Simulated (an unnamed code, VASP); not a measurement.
# SnO2 in two plane-wave programs

Wanted: the spread between two codes on one cell, functional and k mesh. The cell is taken from a series of runs on this material, whose earlier steps may have relaxed, scaled, displaced or heated it; both programs get it as it stands.

Calculated with the unnamed code; plane waves, with VASP 6.6.1 beside it; PBE and LDA.

## Step 1: Starting point

The structure is orthorhombic, space group Imma (No. 74). Conventional cell: a = 6.498 Å, b = 6.829 Å, c = 6.828 Å, α = 90.00°, β = 90.00°, γ = 90.00°. Nearest to Sn lie 6 O at 2.09 Å. Nearest to Sn lie 6 O at 2.09 to 2.10 Å. Nearest to O lie 3 Sn at 2.09 to 2.10 Å. Nearest to O lie 3 Sn at 2.09 Å. Farther neighbours and most contacts between anions are not listed.

## Step 2: unnamed code: single point, PBE

The unnamed code runs on its default PAW (the set named soft_2) files.

With cell and atoms fixed, the geometry can't cause a difference; cores, projectors, grids and the points listed under the comparison can.

Input file input.yaml:

```yaml
crystal:
  lattice:
    - [-3.248897, 3.41447, 3.414021]
    - [3.248897, -3.41447, 3.414021]
    - [3.248897, 3.41447, -3.414021]
  atoms:
    - { symbol: Sn, position: [0.5, 0.0, 0.0] }
    - { symbol: Sn, position: [0.5, 0.5, 0.5] }
    - { symbol: Sn, position: [0.003599, 0.753599, 0.25] }
    - { symbol: Sn, position: [0.996401, 0.246401, 0.75] }
    - { symbol: O, position: [0.806496, 0.803774, 0.497278] }
    - { symbol: O, position: [0.806496, 0.309218, 0.002722] }
    - { symbol: O, position: [0.302435, 0.24594, 0.056495] }
    - { symbol: O, position: [0.689445, 0.24594, 0.443505] }
    - { symbol: O, position: [0.310555, 0.75406, 0.556495] }
    - { symbol: O, position: [0.193504, 0.690782, 0.997278] }
    - { symbol: O, position: [0.697565, 0.75406, 0.943505] }
    - { symbol: O, position: [0.193504, 0.196226, 0.502722] }
kpoints:
  mp_grid: { grid: [5, 5, 5] }
scf:
  occupations: { method: fixed }
hamiltonian:
  xc: pbe
  pseudopotentials: { kind: paw }
output:
  optics:
    e_range: [0, 14]
    de: 0.05
    sigma: 0.1
    nscf_kmesh: { grid: [6, 6, 6] }
    bands: { spectra_wanted_up_to: 14 }
```

Launch:

```sh
$ dft run input.yaml --threads 4 --pin off --max-ram 8192MiB --backend cpu --events-out ev --progress --plain --runs-dir out
```

Numbers of over 12 decimals in the logs are rounded to 6 here.

The program printed:

```text
Engine: dft, x86_64-unknown-linux-gnu
Pseudopotentials: kind: paw
Pseudopotential: Sn, paw, valence charge 14, recommended cutoff 420 eV (normal), Sn.paw
Pseudopotential: O, paw, valence charge 6, recommended cutoff 420 eV (normal), O.paw
Functional definition: PBE
  parameter kappa = 0.804
  parameter beta = 0.066725
  exchange = pbe_x(kappa = kappa, mu = beta*pi^2/3)
  correlation = pbe_c(beta = beta)
Crystal: 12 atoms, lattice volume = 151.491 Å³
Basis set: ecut = 420 eV, 2975 PW (Γ)
Bands: 64, of which v1, the nominal top of the filled ones, is band 52 counted from 1 (51 counted from 0)
Symmetry: 8 space group operations
Space group: Imma (ITA 74), of the structure as read, at distance tolerance 5.3e-5 Å
k-points: 27 of 125
Non-local potential: Sn, projectors of the file, l = 0: 2, l = 1: 2, l = 2: 2, l = 3: 2
Non-local potential: O, projectors of the file, l = 0: 2, l = 1: 2, l = 2: 1
PAW form: soft (Blöchl's): semilocal exchange-correlation on the pseudo side does not see the compensation charge
PAW one-centre angular grid: Sn, 590 points (default); XC on 64 Gauss nodes
PAW one-centre angular grid: O, 110 points (default); XC on 64 Gauss nodes
Initial density: superposition of atomic densities (neutral atoms: chi_scale 0, normalization atom), corrected by the library's trained network
Initial wavefunctions: pseudopotential atomic-orbital guess
Functional: x = pbe(κ = 0.804, μ = 0.219515), c = pbe(β = 0.066725)
SCF iter   1: F=—  HF=-28635.927864 eV  |F-HF|=—  |Δ(HF+E_count)|=         —  Δρ=1.43e-3  dr2=1.65e-3  ethr=1.77e-3  ⟨swp⟩=4.2  Hψ=6105  notcnv=0  defer=258
preconditioner: auto → Resta (q_TF=auto, 2.563 Å⁻¹)  ε∞=3.6  [insulator: Δε(μ)=0.628 eV  Ē_g=19.210 eV  n_scr=42 (ndim 8)  ℏωp=30.8 eV  f_vac=0.037  ε∞_Penn≈3.6]
SCF iter   2: F=—  HF=-28635.931601 eV  |F-HF|=—  |Δ(HF+E_count)|=   3.74e-3  Δρ=7.30e-4  dr2=3.61e-4  ethr=1.59e-6  ⟨swp⟩=2.4  Hψ=3483  notcnv=0  defer=270
SCF iter   3: F=—  HF=-28635.931977 eV  |F-HF|=—  |Δ(HF+E_count)|=   3.76e-4  Δρ=3.59e-4  dr2=9.80e-5  ethr=3.48e-7  ⟨swp⟩=2.0  Hψ=2192  notcnv=0  defer=258
SCF iter   4: F=—  HF=-28635.932128 eV  |F-HF|=—  |Δ(HF+E_count)|=   1.51e-4  Δρ=1.74e-4  dr2=2.43e-5  ethr=9.42e-8  ⟨swp⟩=2.6  Hψ=2235  notcnv=0  defer=219
SCF iter   5: F=—  HF=-28635.932168 eV  |F-HF|=—  |Δ(HF+E_count)|=   3.94e-5  Δρ=5.08e-5  dr2=3.08e-6  ethr=2.33e-8  ⟨swp⟩=2.8  Hψ=2935  notcnv=0  defer=179
SCF iter   6: F=—  HF=-28635.932170 eV  |F-HF|=—  |Δ(HF+E_count)|=   1.98e-6  Δρ=1.52e-5  dr2=3.62e-7  ethr=2.96e-9  ⟨swp⟩=2.1  Hψ=2169  notcnv=0  defer=172
SCF iter   7: F=—  HF=-28635.932170 eV  |F-HF|=—  |Δ(HF+E_count)|=   1.27e-8  Δρ=7.37e-6  dr2=6.92e-8  ethr=3.48e-10  ⟨swp⟩=2.1  Hψ=2380  notcnv=0  defer=172
SCF iter   8: F=—  HF=-28635.932170 eV  |F-HF|=—  |Δ(HF+E_count)|=   1.22e-8  Δρ=1.21e-6  dr2=1.04e-9  ethr=6.66e-11  ⟨swp⟩=2.0  Hψ=2282  notcnv=0  defer=172
SCF iter   9: F=—  HF=-28635.932170 eV  |F-HF|=—  |Δ(HF+E_count)|=  6.51e-10  Δρ=1.86e-7  dr2=3.85e-11  ethr=1.00e-12  ⟨swp⟩=2.0  Hψ=2447  notcnv=0  defer=172
SCF iter  10: F=-28635.932170 eV  HF=-28635.932170 eV  |F-HF|=2.18e-11  |Δ(HF+E_count)|=  2.91e-11  Δρ=3.95e-8  dr2=2.96e-12  ethr=1.00e-12  ⟨swp⟩=12.3  Hψ=6906  notcnv=0
SCF 1 converged in 10 iterations: F = -28635.932170 eV  dr2 = 2.96e-12
  greatest PAW one-centre occupation: 0.996 electrons in one spin orbital (limit 2), on the Sn atom at site 1 (counted from 0), in its partial waves of l = 2
NSCF: frozen V_eff on 46 k-points
NSCF: frozen V_eff on 1 k-points
[...]
output.optics: what the bands over the 102 summed would add to eps1, eps2 and the energy-loss function is held between a lower and an upper bound (7 Lanczos steps). eps1, eps2 and their loss function (loss_summed_bands) are given on every row as the summed bands alone make them. Along an axis, on a row where the two bounds hold the loss function to about 1 % of the greater of itself and 0.5 % of |1/eps|, its cell (loss_completed) is given, with the completed eps1 and eps2 that it is formed of (a cell that is left empty reads nan in the table and null in the record). The two bounds hold it so along every axis on all 281 rows up to 14.000 eV. [rest of the remark cut]
SCF converged after 10 iterations
Free energy (F): -28635.932170 eV
Harris-Foulkes:  -28635.932170 eV  (|F-HF|=2.18e-11)
Internal energy: -28635.932170 eV  (E = F + TS)
E sigma→0 (E₀):  -28635.932170 eV
Fermi energy:    8.688327 eV
--- Per-component energies (eV) ---
  E_band       = -314.647627
  E_kinetic    = 2154.790266
  E_local      = -5935.168643  (includes V_loc(G=0)·N_el)
  E_nonlocal   = 267.512862
  E_hartree    = 3049.575297
  E_xc         = -2106.196049
  E_vxc        = -1122.910105  (∫ρ·V_xc dr)
  E_paw        = -17856.352327  (= ΣΔE_a)
  E_vpaw       = -1778.042288  (= ΣTr[D̂ρ^β])
  E_aug_tail   = 0.019673  (compensation charges beyond the density's cutoff)
  E_ewald      = -8210.113249
  E_smearing   = -0.000000  (= −TS)
  E_closure    = 0.000000  (closes the sum)
  Σ components = -28635.932170   (vs F -28635.932170, Δ=0.00e0)
--- Band table (eV; the first three rows and the last of 27) ---
  k-point 0: bands = [... 48 lower, 7.9213, 7.9613, 7.9696, 8.6883, 9.3153, 13.0089, 13.0115, 14.3338, ... 8 higher]
  k-point 1: bands = [... 48 lower, 7.8825, 7.9348, 7.9773, 8.5496, 10.4081, 13.1891, 13.3146, 14.3574, ... 8 higher]
  k-point 2: bands = [... 48 lower, 7.8675, 7.9278, 8.1023, 8.3180, 11.9962, 13.0966, 13.9874, 14.3836, ... 8 higher]
  k-point 26: bands = [... 48 lower, 7.6246, 7.6407, 7.8548, 7.8563, 13.0251, 13.0260, 13.4855, 14.7671, ... 8 higher]
```

The job ended after 84 s (4 threads of Intel Xeon Platinum 8488C (Sapphire Rapids), shared host; peak memory 2.9 GiB).

## Step 3: VASP: single point, PBE

The same cell, functional and mesh now go to VASP, with its own data sets.

Lines of VASP's logs that name or quote its potential files are left out.

Input file INCAR:

```
SYSTEM = SnO2
PREC = Accurate
ENCUT = 520
EDIFF = 1E-06
NELM = 120
ISMEAR = 0
SIGMA = 0.01
LREAL = .FALSE.
ALGO = Normal
GGA = PE
NBANDS = 64
LORBIT = 11
LWAVE = .FALSE.
LCHARG = .FALSE.
ISIF = 2
LASPH = .TRUE.
GGA_COMPAT = .FALSE.
EFERMI = MIDGAP
KPAR = 2
```

Input file POSCAR:

```
SnO2
1.0
   -3.2488970000      3.4144700000      3.4140210000
    3.2488970000     -3.4144700000      3.4140210000
    3.2488970000      3.4144700000     -3.4140210000
Sn O
4 8
Direct
    0.5000000000      0.0000000000      0.0000000000
    0.5000000000      0.5000000000      0.5000000000
    0.0035990000      0.7535990000      0.2500000000
    0.9964010000      0.2464010000      0.7500000000
    0.8064960000      0.8037740000      0.4972780000
    0.8064960000      0.3092180000      0.0027220000
    0.3024350000      0.2459400000      0.0564950000
    0.6894450000      0.2459400000      0.4435050000
    0.3105550000      0.7540600000      0.5564950000
    0.1935040000      0.6907820000      0.9972780000
    0.6975650000      0.7540600000      0.9435050000
    0.1935040000      0.1962260000      0.5027220000
```

Input file KPOINTS:

```
Automatic mesh
0
Gamma
5 5 5
0 0 0
```

PAW data sets: Sn_d and O (PBE family, release 64).

Launch:

```sh
$ mpirun -np 2 vasp_std
```

The program printed:

```text
[banner, memory and clock lines left out]
running    2 mpi-ranks, on    1 nodes
 distrk:  each k-point on    1 cores,    2 groups
 distr:  one band on    1 cores,    1 groups

 POSCAR found type information on POSCAR SnO
 POSCAR found :  2 types and      12 ions
 LDA part: xc-table for (Slater+PW92), standard interpolation
 POSCAR, INCAR and KPOINTS ok, starting setup
 FFT: planning ... GRIDC
 FFT: planning ... GRID_SOFT
 FFT: planning ... GRID
 WAVECAR not read
 entering main loop
       N       E                     dE             d eps       ncg     rms          rms(c)
DAV:   1     0.160107194819E+04    0.16011E+04   -0.48556E+04  4040   0.255E+03
DAV:   2     0.261546981149E+03   -0.13395E+04   -0.12684E+04  3616   0.800E+02
DAV:   3    -0.585597016698E+02   -0.32011E+03   -0.31215E+03  3768   0.279E+02
DAV:   4    -0.860584093462E+02   -0.27499E+02   -0.27210E+02  4304   0.904E+01
DAV:   5    -0.868514635222E+02   -0.79305E+00   -0.79048E+00  4056   0.162E+01    0.219E+01
DAV:   6    -0.743883847541E+02    0.12463E+02   -0.43477E+01  5480   0.698E+01    0.793E+00
DAV:   7    -0.746813118939E+02   -0.29293E+00   -0.48237E+00  3896   0.899E+00    0.461E+00
DAV:   8    -0.746547478960E+02    0.26564E-01   -0.68196E-01  4832   0.545E+00    0.122E+00
DAV:   9    -0.746171531126E+02    0.37595E-01   -0.19361E-01  5208   0.420E+00    0.211E-01
DAV:  10    -0.746188343797E+02   -0.16813E-02   -0.14472E-02  4744   0.855E-01    0.826E-02
DAV:  11    -0.746190745547E+02   -0.24017E-03   -0.10211E-03  4784   0.235E-01    0.296E-02
DAV:  12    -0.746190862160E+02   -0.11661E-04   -0.73632E-05  4472   0.488E-02    0.247E-02
DAV:  13    -0.746190779343E+02    0.82818E-05   -0.33446E-05  4536   0.495E-02    0.286E-03
DAV:  14    -0.746190778148E+02    0.11951E-06   -0.34948E-06  3424   0.881E-03
   1 F= -.74619078E+02 E0= -.74619078E+02  d E =0.000000E+00
```

Parts of OUTCAR (step 3):

```text
ion  position               nearest neighbor table
   1  0.500  0.000  0.000-   6 2.09  10 2.09   7 2.09  11 2.09   8 2.09   9 2.09   2 3.25   2 3.25

  LATTYP: Found a body centered orthorhombic cell.
 ALAT       =     6.4977940000
 B/A-ratio  =     1.0508246337
 C/A-ratio  =     1.0509628345

 Subroutine GETGRP returns: Found  8 space group operations
 (whereof  4 operations were pure point group operations)

The static configuration has the point symmetry C_2h.
 The point group associated with its full space group is D_2h.

 Found     27 irreducible k-points:

   k-points           NKPTS =     27   k-points in BZ     NKDIM =     27   number of bands    NBANDS=     64

   dimension x,y,z NGX =    48 NGY =   48 NGZ =   48
   dimension x,y,z NGXF=    96 NGYF=   96 NGZF=   96

   ENCUT  =  520.0 eV  38.22 Ry    6.18 a.u.  10.82 10.82 10.82*2*pi/ulx,y,z

   NELECT =     104.0000    total number of electrons

 k-points in reciprocal lattice and weights: Automatic mesh
   0.00000000  0.00000000  0.00000000       0.008
   0.20000000 -0.00000000  0.00000000       0.032
   0.40000000  0.00000000 -0.00000000       0.032
   0.00000000  0.20000000  0.00000000       0.032
   0.20000000  0.20000000  0.00000000       0.064
   0.40000000  0.20000000  0.00000000       0.064
  -0.40000000  0.20000000  0.00000000       0.064
  -0.20000000  0.20000000  0.00000000       0.032
   0.00000000  0.40000000 -0.00000000       0.032
[...]
0.40000000 -0.40000000  0.40000000       0.016
  -0.40000000 -0.40000000  0.40000000       0.016

 average (electrostatic) potential at core
       1-100.1555       2-100.1555       3-100.1555       4-100.1555       5 -68.4675
       6 -68.4675       7 -68.4677       8 -68.4677       9 -68.4677      10 -68.4675
      11 -68.4677      12 -68.4675

 E-fermi :   5.7969

 k-point     1 :       0.0000    0.0000    0.0000
  band No.  band energies     occupation
    ...
     48       4.7100      2.00000
     49       4.7197      2.00000
     50       4.7572      2.00000
     51       4.7659      2.00000
     52       5.4891      2.00000
     53       6.1046      0.00000
     54       9.7938      0.00000
     55       9.7965      0.00000
     56      11.1185      0.00000
     57      11.5080      0.00000
    ...

 k-point     2 :       0.2000   -0.0000    0.0000
  band No.  band energies     occupation
    ...
     48       4.4864      2.00000
     49       4.6269      2.00000
     50       4.6284      2.00000
     51       4.7803      2.00000
     52       5.3081      2.00000
     53       7.0936      0.00000
     54      10.1788      0.00000
     55      10.1826      0.00000
     56      10.7825      0.00000
     57      11.6897      0.00000
    ...

 k-point     3 :       0.4000    0.0000   -0.0000
  band No.  band energies     occupation
    ...
     48       4.5021      2.00000
     49       4.6843      2.00000
     50       4.6895      2.00000
     51       4.8406      2.00000
     52       4.9842      2.00000
     53       8.6121      0.00000
     54       9.9439      0.00000
     55      11.0531      0.00000
     56      11.0597      0.00000
     57      12.1229      0.00000
    ...

  Total       -0.5612583     -0.0556786     -0.0304629      0.0000000      0.0000000      0.0000000
  in kB       -5.9359181     -0.5888622     -0.3221787      0.0000000      0.0000000      0.0000000
  external PRESSURE =      -2.2823196 kB  Pullay stress =       0.0000000 kB

  energy-cutoff  :      520.00
  volume of cell :      151.49
      direct lattice vectors                 reciprocal lattice vectors
    -3.248897000  3.414470000  3.414021000     0.000000000  0.146435611  0.146454869
     3.248897000 -3.414470000  3.414021000     0.153898385  0.000000000  0.146454869
     3.248897000  3.414470000 -3.414021000     0.153898385  0.146435611  0.000000000

 POSITION                                       TOTAL-FORCE (eV/Angst)
 -----------------------------------------------------------------------------------
     -1.62445      1.70724      1.70701        -0.000000     -0.000000      0.000000
      1.62445      1.70724      1.70701        -0.000000     -0.000000      0.000000
      3.24890     -1.70723      1.73158        -0.000000     -0.000000     -0.058522
      0.00000      5.12171      1.68244        -0.000000     -0.000000      0.058522
      1.60676      1.70724      3.79978         0.031542     -0.000000      0.015840
     -1.60676      1.70723      3.79978        -0.031542     -0.000000      0.015840
     -0.00000      0.38580      1.67929        -0.000000      0.016614      0.031577
      0.00000      3.02867      1.67929        -0.000000     -0.016614      0.031577
      3.24890      0.38580      1.73473        -0.000000      0.016614     -0.031577
      4.85566      1.70723     -0.38576         0.031542      0.000000     -0.015840
      3.24890      3.02867      1.73473        -0.000000     -0.016614     -0.031577
      1.64214      1.70723     -0.38576        -0.031542     -0.000000     -0.015840
 -----------------------------------------------------------------------------------
    total drift:                                0.000000      0.000000     -0.000000

  FREE ENERGIE OF THE ION-ELECTRON SYSTEM (eV)
  ---------------------------------------------------
  free  energy   TOTEN  =       -74.6190778148 eV

  energy  without entropy=      -74.6190778148  energy(sigma->0) =      -74.61907781

 total charge
# of ion       s       p       d       tot
------------------------------------------
    1        0.880   1.021  10.324  12.225
    2        0.880   1.021  10.324  12.225
    3        0.880   1.020  10.324  12.225
    4        0.880   1.020  10.324  12.225
    5        1.561   3.478   0.000   5.039
    6        1.561   3.478   0.000   5.039
    7        1.561   3.478   0.000   5.039
    8        1.561   3.478   0.000   5.039
    9        1.561   3.478   0.000   5.039
   10        1.561   3.478   0.000   5.039
   11        1.561   3.478   0.000   5.039
   12        1.561   3.478   0.000   5.039
--------------------------------------------------
tot         16.008  31.907  41.297  89.212

[... 3 further parts left out ...]
```

The run ends at a pressure of -0.23 GPa, with forces up to 0.059 eV/Å.

## Step 4: Comparison

Known differences besides the potentials themselves: fixed occupations in the unnamed code, narrow Gaussian smearing in VASP; the cutoff is 420 eV in the unnamed code and 520 eV in VASP. Total energies have different zeros and are not compared.

The two programs side by side:

| quantity | unnamed code | VASP | difference |
| --- | --- | --- | --- |
| gap on the k mesh (eV) | 0.627 | 0.616 | +0.011 |

A gap on the mesh is an upper bound, since the band edges may lie between its points.

(Continued in part 2 of 2.)

[Lines on the potential files, build, host, timing and source positions are cut from VASP's logs without a mark.]

[Logs are printed without paths, hosts, clocks, repeated set-up lines and the standing remarks that a program may print on its own settings, such as how far it seeks lower states.]

[Hosts, paths, dates, database ids (printed as entryN), source tags and the programs' standing remarks are cut or masked in the printed files.]

[VASP runs that did not converge can be left out without a line of their own.]
